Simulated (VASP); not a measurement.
# CaCd2As2 (P-3m1) in VASP: single point with PBE

Aim: the single point of CaCd2As2 with PBE.

All numbers are computed with VASP 6.6.1; they aren't measurements. Logs are shortened: lines on timing, memory, paths and dates and some standing lists are left out, and cuts for length are marked.

### 1 The crystal as given

Symmetry: P-3m1, No. 164, trigonal system. The conventional cell has a = 4.446 Å, b = 4.446 Å, c = 7.231 Å, α = 90.00°, β = 90.00°, γ = 120.00°. Around Ca (site symmetry -3m) lie 6 As at 3.08 Å. Around Cd (site symmetry 3m) lie 4 As at 2.73 to 2.88 Å. As (site symmetry 3m) is surrounded by 4 Cd at 2.73 to 2.88 Å and 3 Ca at 3.08 Å.

The cell comes from a database or a generator and needn't be the stable form of this composition.

### 2 Single point, PBE

Contents of INCAR:

```
PREC = Accurate
ENCUT = 520
EDIFF = 1E-6
ISMEAR = 0
SIGMA = 0.01
LREAL = False
LASPH = True
NELM = 100
ALGO = Fast
ISIF = 2
LWAVE = False
LCHARG = False
GGA = PE
NBANDS = 30
```

Contents of KPOINTS:

```
regular mesh
0
Gamma
  12 12 6
```

Contents of POSCAR:

```
CaCd2As2
1.0
    4.4460334455      0.0000000000      0.0000000000
   -2.2230167228      3.8503779099      0.0000000000
    0.0000000000      0.0000000000      7.2308863138
Ca Cd As
1 2 2
Direct
    0.0000000000      0.0000000000      0.0000000000
    0.3333333333      0.6666666667      0.6344463075
    0.6666666667      0.3333333333      0.3655536925
    0.3333333333      0.6666666667      0.2355854484
    0.6666666667      0.3333333333      0.7644145516
```

Potentials or basis: VASP PAW PBE potentials, release 64 (Ca_sv, Cd, As).

On the command line:

```
$ cat potpaw_PBE.64/Ca_sv/POTCAR potpaw_PBE.64/Cd/POTCAR potpaw_PBE.64/As/POTCAR > POTCAR
$ mpirun -np 1 vasp_std > vasp.out
```

OUTCAR:

```text
PREC = Accurate
   ENCUT = 520
   EDIFF = 1E-6
   ISMEAR = 0
   LREAL = False
   LASPH = True
   NELM = 100
   ISIF = 2
   GGA = PE

 ion  position               nearest neighbor table
   1  0.000  0.000  0.000-
   2  0.333  0.667  0.634-   5 2.73   5 2.73   5 2.73   4 2.88   3 3.22   3 3.22   3 3.22
   3  0.667  0.333  0.366-   4 2.73   4 2.73   4 2.73   5 2.88   2 3.22   2 3.22   2 3.22
   4  0.333  0.667  0.236-   3 2.73   3 2.73   3 2.73   2 2.88
   5  0.667  0.333  0.764-   2 2.73   2 2.73   2 2.73   3 2.88

  LATTYP: Found a hexagonal cell.
 ALAT       =     4.4460334455
 C/A-ratio  =     1.6263679530

  Lattice vectors:

 A1 = (   4.4460334455,   0.0000000000,   0.0000000000)
 A2 = (  -2.2230167228,   3.8503779099,   0.0000000000)
 A3 = (   0.0000000000,   0.0000000000,   7.2308863138)

Analysis of symmetry for initial positions (statically):
=====================================================================
 Subroutine PRICEL returns:
 Original cell was already a primitive cell.

 Routine SETGRP: Setting up the symmetry group for a
 hexagonal supercell.

 Subroutine GETGRP returns: Found 12 space group operations
 (whereof 12 operations were pure point group operations)
 out of a pool of 24 trial point group operations.

The static configuration has the point symmetry D_3d.

Analysis of symmetry for dynamics (positions and initial velocities):
=====================================================================
 Subroutine PRICEL returns:
 Original cell was already a primitive cell.

 Routine SETGRP: Setting up the symmetry group for a
 hexagonal supercell.

 Subroutine GETGRP returns: Found 12 space group operations
 (whereof 12 operations were pure point group operations)
 out of a pool of 24 trial point group operations.

The dynamic configuration has the point symmetry D_3d.

 Subroutine INISYM returns: Found 12 space group operations
 (whereof 12 operations are pure point group operations),
 and found     1 'primitive' translations

----------------------------------------------------------------------------------------

                                     Primitive cell

  volume of cell :     123.7849

  direct lattice vectors                    reciprocal lattice vectors
     4.446033446  0.000000000  0.000000000     0.224919586  0.129857383  0.000000000
    -2.223016723  3.850377910  0.000000000     0.000000000  0.259714767  0.000000000
     0.000000000  0.000000000  7.230886314     0.000000000  0.000000000  0.138295633

  length of vectors
     4.446033446  4.446033446  7.230886314     0.259714767  0.259714767  0.138295633

  position of ions in fractional coordinates (direct lattice)
     0.000000000  0.000000000  0.000000000
     0.333333333  0.666666667  0.634446307
     0.666666667  0.333333333  0.365553693
     0.333333333  0.666666667  0.235585448
     0.666666667  0.333333333  0.764414552

  ion indices of the primitive-cell ions
   primitive index   ion index
                 1           1
                 2           2
                 3           3
                 4           4
                 5           5

----------------------------------------------------------------------------------------

 KPOINTS: regular mesh

Automatic generation of k-mesh.
 Grid dimensions read from file:
 generate k-points for:   12   12    6

 Generating k-lattice:

  Cartesian coordinates                     Fractional coordinates (reciprocal lattice)
     0.018743299  0.010821449  0.000000000     0.083333333  0.000000000  0.000000000
     0.000000000  0.021642897  0.000000000     0.000000000  0.083333333  0.000000000
     0.000000000  0.000000000  0.023049272     0.000000000  0.000000000  0.166666667

  Length of vectors
     0.021642897  0.021642897  0.023049272

  Shift w.r.t. Gamma in fractional coordinates (k-lattice)
     0.000000000  0.000000000  0.000000000

 Subroutine IBZKPT returns following result:
 ===========================================

 Found    100 irreducible k-points:

 Following reciprocal coordinates:
            Coordinates               Weight
  0.000000  0.000000  0.000000      1.000000
  0.083333  0.000000  0.000000      6.000000
  0.166667 -0.000000  0.000000      6.000000
  0.250000  0.000000  0.000000      6.000000
  0.333333 -0.000000  0.000000      6.000000
  0.416667 -0.000000  0.000000      6.000000
[... 16 lines left out ...]
  0.166667 -0.000000  0.166667      6.000000
  0.000000  0.166667  0.166667      6.000000
 [... further k-points ...]
   k-points           NKPTS =    100   k-points in BZ     NKDIM =    100   number of bands    NBANDS=     30
   number of dos      NEDOS =    301   number of ions     NIONS =      5
   total plane-waves  NPLWV =  69984
   dimension x,y,z NGX =    36 NGY =   36 NGZ =   54
   dimension x,y,z NGXF=    72 NGYF=   72 NGZF=  108
   ions per type =               1   2   2
   NGX,Y,Z   is equivalent  to a cutoff of  13.46, 13.46, 12.42 a.u.
   NGXF,Y,Z  is equivalent  to a cutoff of  26.92, 26.92, 24.83 a.u.
 SYSTEM =  unknown system
   PREC   = accura    normal or accurate (medium, high low for compatibility)
   ISTART =      0    job   : 0-new  1-cont  2-samecut
   ICHARG =      2    charge: 1-file 2-atom 10-const
   ISPIN  =      1    spin polarized calculation?
   LNONCOLLINEAR =      F non collinear calculations
   LSORBIT =      F    spin-orbit coupling
   LASPH  =      T    aspherical Exc in radial PAW
   ENCUT  =  520.0 eV  38.22 Ry    6.18 a.u.   8.27  8.27 13.44*2*pi/ulx,y,z
   NELM   =    100;   NELMIN=  2; NELMDL= -5     # of ELM steps
   EDIFF  = 0.1E-05   stopping-criterion for ELM
   LREAL  =      F    real-space projection
   EDIFFG = 0.1E-04   stopping-criterion for IOM
   NSW    =      0    number of steps for IOM
   IBRION =     -1    ionic relax: 0-MD 1-quasi-New 2-CG
   NFREE  =      0    steps in history (QN), initial steepest desc. (CG)
   ISIF   =      2    stress and relaxation
   ISYM   =      2    0-nonsym 1-usesym 2-fastsym
   POTIM  = 0.5000    time-step for ionic-motion
   TEBEG  =    0.0;   TEEND  =   0.0 temperature during run
   PSTRESS=    0.0 pullay stress
   NELECT =      44.0000    total number of electrons
   NUPDOWN=      -1.0000    fix difference up-down
   EMIN   =  10.00;   EMAX   =-10.00  energy-range for DOS
   EFERMI =   0.00;   METHOD = LEGACY
   ISMEAR =     0;   SIGMA  =   0.01  broadening in eV -4-tet -1-fermi 0-gaus
   EFERMI_NEDOS =   21; number of points for ismear=-14 and -15
   IALGO  =     68    algorithm
   IMIX   =      4    mixing-type and parameters
     AMIX     =   0.40;   BMIX     =  1.00
     AMIX_MAG =   1.60;   BMIX_MAG =  1.00
  volume/ion in A,a.u.               =      24.76       167.07
  Fermi-wavevector in a.u.,A,eV,Ry     =   1.159676  2.191469 18.297761  1.344847
  Thomas-Fermi vector in A             =   2.296266
   LORBIT       =      0    0 simple, 1 ext, 2 COOP (PROOUT), +10 PAW based schemes
   GGA     = PE    functional components
   LHFCALC =     F    Hartree Fock is set to
   AEXX    =    0.0000 exact exchange contribution
   IVDW    =     0    specifies the selected vdW correction
   LEPSILON=     F    determine dielectric tensor
   LRPA    =     F    only Hartree local field effects (RPA)
 non-spin polarized calculation
 RMM-DIIS sequential band-by-band and
 Gauss-broadening in eV      SIGMA  =   0.01
  energy-cutoff  :      520.00
  volume of cell :      123.78
 maximum number of plane-waves:      3357
 NGX is ok and might be reduce to    36
   NGX = 17   NGY = 17   NGZ = 27

 number of electron      44.0000000 magnetization

 Free energy of the ion-electron system (eV)
  ---------------------------------------------------
  ext. energy  EPLUGINS =         0.00000000
  ---------------------------------------------------
  free energy    TOTEN  =       -15.74614143 eV

  energy without entropy =      -15.74614143  energy(sigma->0) =      -15.74614143

 E-fermi :   3.2154     XC(G=0):  -9.6422

 val. band max:        3.0739502315   @ k =   0.0000   0.0000   0.0000
 cond. band min:       3.2876178923   @ k =   0.0000   0.0000   0.0000
 fundamental gap:      0.2136676607
 Fermi energy:         3.2154233965

 k-point     1 :       0.0000    0.0000    0.0000
  band No.  band energies     occupation
      1     -38.1401      2.00000
      2     -19.1884      2.00000
      3     -19.1334      2.00000
      4     -19.1334      2.00000
      5      -8.2469      2.00000
      6      -7.6760      2.00000
[... 22 lines left out ...]
     29       6.6305      0.00000
     30       7.5926      0.00000

 k-point     2 :       0.0833    0.0000    0.0000
  band No.  band energies     occupation
      1     -38.1400      2.00000
      2     -19.1877      2.00000
      3     -19.1360      2.00000
      4     -19.1340      2.00000
      5      -8.2129      2.00000
      6      -7.6692      2.00000
[... 22 lines left out ...]
     29       6.5046      0.00000
     30       7.5419      0.00000

 k-point     3 :       0.1667   -0.0000    0.0000
  band No.  band energies     occupation
      1     -38.1396      2.00000
      2     -19.1860      2.00000
      3     -19.1432      2.00000
      4     -19.1355      2.00000
      5      -8.1190      2.00000
      6      -7.6521      2.00000
[... 22 lines left out ...]
     29       6.4915      0.00000
     30       7.7198      0.00000

 k-point     4 :       0.2500    0.0000    0.0000
  band No.  band energies     occupation
      1     -38.1392      2.00000
      2     -19.1837      2.00000
      3     -19.1529      2.00000
      4     -19.1376      2.00000
      5      -7.9875      2.00000
      6      -7.6330      2.00000
[... 616 lines left out ...]
     29       6.9170      0.00000
     30       7.2564      0.00000

 k-point    23 :       0.1667   -0.0000    0.1667
  band No.  band energies     occupation
      1     -38.1396      2.00000
      2     -19.1861      2.00000
      3     -19.1432      2.00000
      4     -19.1355      2.00000
      5      -8.0831      2.00000
      6      -7.6793      2.00000
[... 22 lines left out ...]
     29       6.8674      0.00000
     30       8.1109      0.00000

 k-point    24 :       0.0000    0.1667    0.1667
  band No.  band energies     occupation
      1     -38.1396      2.00000
      2     -19.1861      2.00000
      3     -19.1432      2.00000
      4     -19.1355      2.00000
      5      -8.0861      2.00000
      6      -7.6762      2.00000
[... 22 lines left out ...]
     29       6.9865      0.00000
     30       7.1313      0.00000

 [... further k-points ...]
[... 5 lines left out ...]
  --------------------------------------------------------------------------------------
  -------------------------------------------------------------------------------------
  Total        0.2278347      0.2278347      0.1684873     -0.0000000     -0.0000000     -0.0000000
  in kB        2.9489194      2.9489194      2.1807717     -0.0000000     -0.0000000     -0.0000000
  external PRESSURE =       2.6928702 kB  Pullay stress =       0.0000000 kB

 VOLUME and BASIS-vectors are now :
 -----------------------------------------------------------------------------
  energy-cutoff  :      520.00
  volume of cell :      123.78
      direct lattice vectors                 reciprocal lattice vectors
     4.446033446  0.000000000  0.000000000     0.224919586  0.129857383  0.000000000
    -2.223016723  3.850377910  0.000000000     0.000000000  0.259714767  0.000000000
     0.000000000  0.000000000  7.230886314     0.000000000  0.000000000  0.138295633

 POSITION                                       TOTAL-FORCE (eV/Angst)
 -----------------------------------------------------------------------------------
      0.00000      0.00000      0.00000        -0.000000      0.000000      0.000000
     -0.00000      2.56692      4.58761         0.000000     -0.000000     -0.008727
      2.22302      1.28346      2.64328         0.000000      0.000000      0.008727
     -0.00000      2.56692      1.70349        -0.000000      0.000000     -0.024572
      2.22302      1.28346      5.52739         0.000000     -0.000000      0.024572
 -----------------------------------------------------------------------------------
    total drift:                                0.000000      0.000000     -0.000000

  FREE ENERGIE OF THE ION-ELECTRON SYSTEM (eV)
  ---------------------------------------------------
  free  energy   TOTEN  =       -15.7461414254 eV

  energy  without entropy=      -15.7461414254  energy(sigma->0) =      -15.74614143
```

It took 6.5 min on 1 thread of Intel Xeon Platinum 8488C (Sapphire Rapids), shared host; peak memory 0.52 GiB.

What came out:

```yaml
Free_energy: -15.7461 eV
Pressure: 0.3 GPa
Largest_force: 0.025 eV/Å
Band_gap_on_the_k_mesh: 0.21 eV, direct
```

Forces in eV/Å, atoms in the order of the input:
```
Ca   0.000  0.000  0.000
Cd   0.000  0.000 -0.009
Cd   0.000  0.000  0.009
As   0.000  0.000 -0.025
As   0.000  0.000  0.025
```

Stress tensor (GPa, compression positive):
```
0.29 0.00 0.00
0.00 0.29 0.00
0.00 0.00 0.22
```
